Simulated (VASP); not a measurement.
# Ta2Se (P4/nmm) in VASP: relaxation of cell and atoms with PBEsol+D3(BJ)

Aim: the relaxation of cell and atoms of Ta2Se with PBEsol+D3(BJ).

All numbers are computed with VASP 6.6.1; they aren't measurements. Logs are shortened: lines on timing, memory, paths and dates and some standing lists are left out, and cuts for length are marked.

**1. The cell of the first run**

Symmetry: P4/nmm, No. 129, tetragonal system. Conventional cell: a = 3.329 Å, b = 3.329 Å, c = 9.317 Å, α = 90.00°, β = 90.00°, γ = 90.00°. Within 3.5 Å of Ta (site symmetry 4mm) lie 5 Se at 2.62 to 3.38 Å and 9 Ta at 2.87 to 3.33 Å. Ta (site symmetry 4mm) has 13 Ta at 2.79 to 3.33 Å and 1 Se at 2.80 Å within 3.7 Å. Se (site symmetry 4mm) has 6 Ta at 2.62 to 3.38 Å and 8 Se at 3.23 to 3.33 Å within 3.5 Å.

**2. Relaxation of cell and atoms, PBEsol+D3(BJ)**

Contents of INCAR:

```
SYSTEM = Ta2Se
PREC = Accurate ; ENCUT = 500
EDIFF = 1E-7 ; ISMEAR = -1
SIGMA = 0.15 ; LREAL = .False.
LASPH = .True. ; NELM = 120
ALGO = Normal ; ISIF = 3
LWAVE = .False. ; LCHARG = .False.
GGA = PS ; IVDW = 12
IBRION = 2 ; NSW = 80
EDIFFG = -0.001 ; GGA_COMPAT = .False.
NELMIN = 4
```

Contents of KPOINTS:

```
regular mesh
0
Gamma
  10 10 4
  0 0 0
```

Contents of POSCAR:

```
Ta2Se
1.0
    3.3289290389      0.0000000000      0.0000000000
    0.0000000000      3.3289290389      0.0000000000
    0.0000000000      0.0000000000      9.3174752407
Ta Se
4 2
Direct
    0.5000000000      0.0000000000      0.7434755983
    0.0000000000      0.5000000000      0.2565244017
    0.5000000000      0.0000000000      0.0804159912
    0.0000000000      0.5000000000      0.9195840088
    0.5000000000      0.0000000000      0.3809437678
    0.0000000000      0.5000000000      0.6190562322
```

Potentials or basis: VASP PAW PBE potentials, release 64 (Ta_pv, Se).

Command:

```
$ cat potpaw_PBE.64/Ta_pv/POTCAR potpaw_PBE.64/Se/POTCAR > POTCAR
$ mpirun -np 1 vasp_std > vasp.out
```

OUTCAR:

```text
SYSTEM = Ta2Se
   PREC = Accurate
   ENCUT = 500
   EDIFF = 1E-7
   ISMEAR = -1
   LREAL = .False.
   LASPH = .True.
   NELM = 120
   ISIF = 3
   GGA = PS
   IVDW = 12
   IBRION = 2
   NSW = 80
   EDIFFG = -0.001
   NELMIN = 4
 IVDW          = 12

 ion  position               nearest neighbor table
   1  0.500  0.000  0.743-   6 2.62   6 2.62   6 2.62   6 2.62   4 2.87   4 2.87   4 2.87   4 2.87
                             3 3.14
   2  0.000  0.500  0.257-   5 2.62   5 2.62   5 2.62   5 2.62   3 2.87   3 2.87   3 2.87   3 2.87
                             4 3.14
   3  0.500  0.000  0.080-   4 2.79   4 2.79   4 2.79   4 2.79   5 2.80   2 2.87   2 2.87   2 2.87
                             2 2.87   1 3.14
   4  0.000  0.500  0.920-   3 2.79   3 2.79   3 2.79   3 2.79   6 2.80   1 2.87   1 2.87   1 2.87
                             1 2.87   2 3.14
   5  0.500  0.000  0.381-   2 2.62   2 2.62   2 2.62   2 2.62   3 2.80
   6  0.000  0.500  0.619-   1 2.62   1 2.62   1 2.62   1 2.62   4 2.80

  LATTYP: Found a simple tetragonal cell.
 ALAT       =     3.3289290389
 C/A-ratio  =     2.7989407800

  Lattice vectors:

 A1 = (   3.3289290389,   0.0000000000,   0.0000000000)
 A2 = (   0.0000000000,   3.3289290389,   0.0000000000)
 A3 = (   0.0000000000,   0.0000000000,   9.3174752407)

Analysis of symmetry for initial positions (statically):
=====================================================================
 Subroutine PRICEL returns:
 Original cell was already a primitive cell.

 Routine SETGRP: Setting up the symmetry group for a
 simple tetragonal supercell.

 Subroutine GETGRP returns: Found 16 space group operations
 (whereof  8 operations were pure point group operations)
 out of a pool of 16 trial point group operations.

The static configuration has the point symmetry D_2d.
 The point group associated with its full space group is D_4h.

Analysis of symmetry for dynamics (positions and initial velocities):
=====================================================================
 Subroutine PRICEL returns:
 Original cell was already a primitive cell.

 Routine SETGRP: Setting up the symmetry group for a
 simple tetragonal supercell.

 Subroutine GETGRP returns: Found 16 space group operations
 (whereof  8 operations were pure point group operations)
 out of a pool of 16 trial point group operations.

The dynamic configuration has the point symmetry D_2d.
 The point group associated with its full space group is D_4h.

 Subroutine INISYM returns: Found 16 space group operations
 (whereof  8 operations are pure point group operations),
 and found     1 'primitive' translations

----------------------------------------------------------------------------------------

[... 99 lines left out ...]
   NELM   =    120;   NELMIN=  4; NELMDL= -5     # of ELM steps
   EDIFF  = 0.1E-06   stopping-criterion for ELM
   LREAL  =      F    real-space projection
   EDIFFG = -.1E-02   stopping-criterion for IOM
   NSW    =     80    number of steps for IOM
   IBRION =      2    ionic relax: 0-MD 1-quasi-New 2-CG
   NFREE  =      1    steps in history (QN), initial steepest desc. (CG)
   ISIF   =      3    stress and relaxation
   ISYM   =      2    0-nonsym 1-usesym 2-fastsym
   POTIM  = 0.5000    time-step for ionic-motion
   TEBEG  =    0.0;   TEEND  =   0.0 temperature during run
   PSTRESS=    0.0 pullay stress
   NELECT =      56.0000    total number of electrons
   NUPDOWN=      -1.0000    fix difference up-down
   EMIN   =  10.00;   EMAX   =-10.00  energy-range for DOS
   EFERMI =   0.00;   METHOD = LEGACY
   ISMEAR =    -1;   SIGMA  =   0.15  broadening in eV -4-tet -1-fermi 0-gaus
   EFERMI_NEDOS =   21; number of points for ismear=-14 and -15
   IALGO  =     38    algorithm
   IMIX   =      4    mixing-type and parameters
     AMIX     =   0.40;   BMIX     =  1.00
     AMIX_MAG =   1.60;   BMIX_MAG =  1.00
  volume/ion in A,a.u.               =      17.21       116.13
  Fermi-wavevector in a.u.,A,eV,Ry     =   1.335063  2.522903 24.250929  1.782393
  Thomas-Fermi vector in A             =   2.463796
   LORBIT       =      0    0 simple, 1 ext, 2 COOP (PROOUT), +10 PAW based schemes
   GGA     = PS    functional components
   LHFCALC =     F    Hartree Fock is set to
   AEXX    =    0.0000 exact exchange contribution
   IVDW    =    12    specifies the selected vdW correction
   LEPSILON=     F    determine dielectric tensor
   LRPA    =     F    only Hartree local field effects (RPA)
 conjugate gradient relaxation of ions
 non-spin polarized calculation
  energy-cutoff  :      500.00
  volume of cell :      103.25
 maximum number of plane-waves:      2656
   NGX = 13   NGY = 13   NGZ = 33

--------------------------------------- Ionic step        1  -------------------------------------------

 number of electron      55.9999996 magnetization

 Free energy of the ion-electron system (eV)
  ---------------------------------------------------
  ext. energy  EPLUGINS =         0.00000000
  ---------------------------------------------------
  free energy    TOTEN  =       -60.75465880 eV

  energy without entropy =      -60.53081139  energy(sigma->0) =      -60.64273510

------------------------ aborting loop because EDIFF is reached ----------------------------------------

 Edisp (eV)   -3.89192

 E8    (eV) :    -2.7802
[... 117 lines left out ...]
  FREE ENERGIE OF THE ION-ELECTRON SYSTEM (eV)
  ---------------------------------------------------
  free  energy   TOTEN  =       -64.6475421031 eV

  energy  without entropy=      -64.4221575632  energy(sigma->0) =      -64.53484983

[... ionic steps 4 to 12 ...]

--------------------------------------- Ionic step       13  -------------------------------------------

 number of electron      55.9999998 magnetization

------------------------ aborting loop because EDIFF is reached ----------------------------------------
[... 83 lines left out ...]
--------------------------------------- Ionic step       15  -------------------------------------------

 number of electron      55.9999998 magnetization

 Free energy of the ion-electron system (eV)
  ---------------------------------------------------
  ext. energy  EPLUGINS =         0.00000000
  ---------------------------------------------------
  free energy    TOTEN  =       -60.78145735 eV

  energy without entropy =      -60.55403759  energy(sigma->0) =      -60.66774747

 E-fermi :   7.0375     XC(G=0): -12.3701

 val. band max:        7.0360083010   @ k =   0.3000   0.0000   0.0000
 cond. band min:       7.0490869195   @ k =   0.3000   0.0000   0.0000
 fundamental gap:      0.0130786186
 Fermi energy:         7.0375171857

 k-point     1 :       0.0000    0.0000    0.0000
  band No.  band energies     occupation
      1     -27.8065      2.00000
      2     -27.8065      2.00000
      3     -27.7826      2.00000
      4     -27.7826      2.00000
      5     -27.7299      2.00000
      6     -27.6789      2.00000
[... 853 lines left out ...]
     32       8.0345      0.00259
     33       8.4607      0.00015

 [... further k-points ...]

------------------------ aborting loop because EDIFF is reached ----------------------------------------

 Edisp (eV)   -3.86708

 E8    (eV) :    -2.7625
[... 29 lines left out ...]
  FREE ENERGIE OF THE ION-ELECTRON SYSTEM (eV)
  ---------------------------------------------------
  free  energy   TOTEN  =       -64.6485406244 eV

  energy  without entropy=      -64.4211208664  energy(sigma->0) =      -64.53483075

 reached required accuracy - stopping structural energy minimisation
```

CONTCAR:

```text
Ta2Se
   1.00000000000000
     3.3275741626770570    0.0000000000000000    0.0000000000000000
     0.0000000000000000    3.3275741626770570    0.0000000000000000
    -0.0000000000000000    0.0000000000000000    9.3823919991876981
  Ta              Se
     4     2
Direct
     0.5000000000000000    0.0000000000000000    0.7449633335506205
     1.0000000000000000    0.5000000000000000    0.2550366664493795
     0.5000000000000000    0.0000000000000000    0.0801808371698732
     0.0000000000000000    0.5000000000000000    0.9198191628301267
     0.5000000000000000    0.0000000000000000    0.3798154029072654
     0.0000000000000000    0.5000000000000000    0.6201845970927348

  0.00000000E+00  0.00000000E+00  0.00000000E+00
  0.00000000E+00  0.00000000E+00  0.00000000E+00
  0.00000000E+00  0.00000000E+00  0.00000000E+00
  0.00000000E+00  0.00000000E+00  0.00000000E+00
  0.00000000E+00  0.00000000E+00  0.00000000E+00
  0.00000000E+00  0.00000000E+00  0.00000000E+00
```

Run time: 13 min. Hardware: 1 thread of Oxide Virtual Turin-like, shared host; peak memory 0.29 GiB.

Results:

```yaml
Free_energy: -64.6485 eV
Relaxed_volume: 17.31 Å³/atom
Relaxed_cell: a = 3.328 Å, b = 3.328 Å, c = 9.382 Å, α = 90.00°, β = 90.00°, γ = 90.00°
Space_group_after_relaxing_to_0.1_Å: P4/nmm (No. 129)
Energy_gained_by_relaxing: 0.3 meV/atom
Ionic_steps: 15
Pressure_after_relaxing: 0.0 GPa
Band_gap_on_the_k_mesh: zero (bands 28 and 29 overlap by 0.37 eV)
Dispersion_energy_per_atom: -0.645 eV
```

Step by step:
| step | energy change (eV) | largest force (eV/Å) | pressure (GPa) | volume (Å³) |
| --- | --- | --- | --- | --- |
| 1 | 0.0000 | 0.0444 | 0.60 | 103.25 |
| 2 | 0.0012 | 0.0810 | -1.21 | 104.21 |
| 3 | -0.0010 | 0.0326 | -0.13 | 103.63 |
| 4 | -0.0014 | 0.0325 | 0.03 | 103.59 |
| 5 | -0.0014 | 0.0324 | 0.04 | 103.59 |
| 6 | -0.0015 | 0.0229 | 0.00 | 103.63 |
| 7 | -0.0016 | 0.0393 | -0.07 | 103.73 |
| 8 | -0.0017 | 0.0352 | -0.03 | 103.73 |
| 9 | -0.0018 | 0.0242 | 0.08 | 103.72 |
| 10 | -0.0018 | 0.0288 | 0.31 | 103.70 |
| 11 | -0.0018 | 0.0215 | 0.17 | 103.71 |
| 12 | -0.0019 | 0.0167 | 0.10 | 103.77 |
| 13 | -0.0019 | 0.0148 | -0.01 | 103.88 |
| 14 | -0.0019 | 0.0100 | 0.00 | 103.88 |
| 15 | -0.0020 | 0.0005 | 0.01 | 103.89 |

Final structure:
```cif
data_structure
_symmetry_space_group_name_H-M 'P 1'
_symmetry_Int_Tables_number 1
_cell_length_a 3.3276
_cell_length_b 3.3276
_cell_length_c 9.3824
_cell_angle_alpha 90.000
_cell_angle_beta 90.000
_cell_angle_gamma 90.000
_cell_volume 103.89
loop_
_atom_site_label
_atom_site_type_symbol
_atom_site_fract_x
_atom_site_fract_y
_atom_site_fract_z
_atom_site_occupancy
Ta1 Ta 0.50000 0.00000 0.74496 1
Ta2 Ta 0.00000 0.50000 0.25504 1
Ta3 Ta 0.50000 0.00000 0.08018 1
Ta4 Ta 0.00000 0.50000 0.91982 1
Se1 Se 0.50000 0.00000 0.37982 1
Se2 Se 0.00000 0.50000 0.62018 1
```

Levels at points of the mesh, in eV from the Fermi level:
| k point | band 24 | band 25 | band 26 | band 27 | band 28 | band 29 | band 30 | band 31 | band 32 | band 33 |
| --- | --- | --- | --- | --- | --- | --- | --- | --- | --- | --- |
| (0.00, 0.00, 0.00) | -2.47 | -1.45 | -0.09 | 0.18 | 0.18 | 0.46 | 0.46 | 0.68 | 0.75 | 2.11 |
| (0.50, 0.00, 0.00) | -1.39 | -1.37 | -1.37 | -1.00 | -1.00 | 0.57 | 0.57 | 1.16 | 1.16 | 2.68 |
| (0.50, 0.50, 0.00) | -2.03 | -2.00 | -2.00 | -0.25 | -0.25 | 1.45 | 1.45 | 3.00 | 3.00 | 3.46 |
| (0.00, 0.00, 0.50) | -2.48 | -1.35 | -0.08 | 0.18 | 0.18 | 0.35 | 0.44 | 0.44 | 0.73 | 1.29 |
| (0.50, 0.00, 0.50) | -1.89 | -1.49 | -1.49 | -0.88 | -0.88 | 0.85 | 0.85 | 1.66 | 1.66 | 2.44 |
| (0.50, 0.50, 0.50) | -2.03 | -2.00 | -2.00 | -0.20 | -0.20 | 0.73 | 0.73 | 3.02 | 3.02 | 3.46 |

Caveat: the PAW data sets were made with another functional, which shifts forces and pressure a little; spin-orbit coupling is left out, which moves the levels of the heavy elements. Zero-point motion and thermal expansion aren't in these numbers.
